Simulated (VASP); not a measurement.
# Settings for Mo: energy difference of two geometries

Mo, Im-3m (no. 229), 1 atom in the cell. SCAN, energy difference of two geometries; PAW potentials Mo_sv (PBE set). VASP 6.6.1.

Wanted: energy difference within 2.5 meV/atom.

What the run is for: energy difference; Accuracy asked: screening; Second geometry: volume scaled by 1.04.

The series start from Plane-wave cutoff (eV): 320; Smearing width (eV): 0.1; k-point mesh: 16 × 16 × 16; Precision mode (PREC): Accurate; Electronic threshold (eV): 1e-6; Aspherical gradient terms in the spheres (LASPH): yes; Electronic algorithm: ALGO=Normal. Each series keeps the choices made before it, and each single choice may use up half of a tolerance. Times cover all steps of a run.

## Plane-wave cutoff (eV)

| Plane-wave cutoff (eV) | Energy difference (meV/atom) | Time (s) |
|---|---|---|
| 200 | 52.3 | 43 |
| 240 | 41.6 | 46 |
| 280 | 38.0 | 61 |
| 320 | 38.3 | 50 |
| 370 | 40.0 | 105 |
| 430 | 40.7 | 130 |
| 510 | 40.6 | 122 |
| 640 (reference) | 40.5 | 124 |

Chosen: 370, the loosest value from which every tighter one stays within half of the tolerance.

## Smearing width (eV)

| Smearing width (eV) | Energy difference (meV/atom) | Time (s) |
|---|---|---|
| 0.4 | 38.8 | 97 |
| 0.3 | 39.0 | 97 |
| 0.2 | 39.5 | 104 |
| 0.15 | 39.8 | 103 |
| 0.1 | 40.0 | 105 |
| 0.05 (reference) | 40.1 | 106 |

Chosen: 0.3.

These runs use the 16 × 16 × 16 mesh.

## k-point mesh

| k-point mesh | Energy difference (meV/atom) | Time (s) |
|---|---|---|
| 5 × 5 × 5 | 45.5 | 26 |
| 7 × 7 × 7 | 35.1 | 34 |
| 9 × 9 × 9 | 40.8 | 40 |
| 11 × 11 × 11 | 35.6 | 52 |
| 13 × 13 × 13 | 37.4 | 65 |
| 16 × 16 × 16 | 39.0 | 97 |
| 19 × 19 × 19 | 38.5 | 136 |
| 23 × 23 × 23 (reference) | 38.6 | 208 |

Chosen: 13 × 13 × 13.

## Precision mode (PREC)

| Precision mode (PREC) | Energy difference (meV/atom) | Time (s) |
|---|---|---|
| SingleN | 54.4 | 34 |
| Normal | 39.7 | 32 |
| Accurate (reference) | 37.4 | 65 |

Chosen: Accurate; the one before it in the list is off by more than half of the tolerance.

## Electronic threshold (eV)

| Electronic threshold (eV) | Energy difference (meV/atom) | Time (s) |
|---|---|---|
| 0.001 | 38.4 | 50 |
| 0.0001 | 37.3 | 56 |
| 1e-5 | 37.5 | 63 |
| 1e-6 | 37.4 | 65 |
| 1e-7 (reference) | 37.5 | 76 |

Chosen: 0.001.

## Aspherical gradient terms in the spheres (LASPH)

| Aspherical gradient terms in the spheres (LASPH) | Energy difference (meV/atom) | Time (s) |
|---|---|---|
| no | 38.6 | 40 |
| yes (reference) | 38.4 | 50 |

Chosen: no.

## Electronic algorithm

| Electronic algorithm | Energy difference (meV/atom) | Time (s) |
|---|---|---|
| ALGO=Normal | 38.6 | 40 |
| ALGO=Fast | 29.0 | 53 |
| ALGO=VeryFast | 25.5 | 69 |
| ALGO=All ISEARCH=1 | 37.8 | 42 |
| ALGO=All ISEARCH=0 | 37.8 | 41 |
| ALGO=Damped TIME=0.4 | 37.7 | 40 |
| ALGO=Damped TIME=0.1 | 37.7 | 57 |

Chosen: ALGO=Normal; no other choice that stays within half of the tolerance saves 30 % of the time.

All of these runs have EDIFF = 0.001, as chosen above.

## All choices together

| Input | Energy difference (meV/atom) | Time (s) |
|---|---|---|
| the program's defaults (naive) | 14.2 | 2.6 |
| chosen settings | 38.6 | 40 |
| reference settings throughout | 39.3 | 333 |

The tolerance is met.

## The input

INCAR:
```
SYSTEM = Mo
METAGGA  = SCAN           ! meta-GGA
ISMEAR   = 1              ! smearing method
SIGMA    = 0.3            ! smearing width, eV
LWAVE    = .False.        ! write WAVECAR
LCHARG   = .False.        ! write CHGCAR
ISIF     = 2              ! what is computed and relaxed
PREC     = Accurate       ! precision mode
LASPH    = .False.        ! aspherical terms in the spheres
LREAL    = .False.        ! projectors in reciprocal space
ALGO     = Normal         ! electronic algorithm
EDIFF    = 0.001          ! SCF threshold, eV
NELM     = 120            ! most SCF steps
GGA_COMPAT= .False.      
ENCUT    = 370            ! plane-wave cutoff, eV
LMIXTAU  = .True.       
KPAR     = 2             
```

KPOINTS:
```
Automatic mesh
0
Gamma
  13 13 13
  0 0 0
```

POSCAR.step1:
```
Mo
1.0
   -1.5838089719      1.5838089719      1.5838089719
    1.5838089719     -1.5838089719      1.5838089719
    1.5838089719      1.5838089719     -1.5838089719
Mo
1
Direct
    0.0000000000      0.0000000000      0.0000000000
```

POSCAR.step2:
```
Mo
1.0
   -1.6046509537      1.6046509537      1.6046509537
    1.6046509537     -1.6046509537      1.6046509537
    1.6046509537      1.6046509537     -1.6046509537
Mo
1
Direct
    0.0000000000      0.0000000000      0.0000000000
```

Commands (each step's output is kept before the next begins):
```
cat potpaw_PBE.64/Mo_sv/POTCAR > POTCAR
cp POSCAR.step1 POSCAR
mpirun -np 2 vasp_std > vasp.out
cp POSCAR.step2 POSCAR
mpirun -np 2 vasp_std > vasp.out
```

The chosen input took VASP 6.6.1 40 s on 2 cores (Intel Xeon Platinum 8259CL @ 2.50GHz (Skylake/Cascade Lake)), a shared host.

## An input that fails: too few bands

VASP's message: The number of bands is not sufficient to hold all electrons. I am sorry, but this calculation does not make sense. If you want to calculate only selected states, you need to set either EFERMI or EREF. EREF specifies around which energy states are supposed to be calculated. I found NBANDS = 6, NELECT = ….

Changes against the starting input:
```
- NELM = 120
+ NELM = 87
+ NBANDS = 6
```
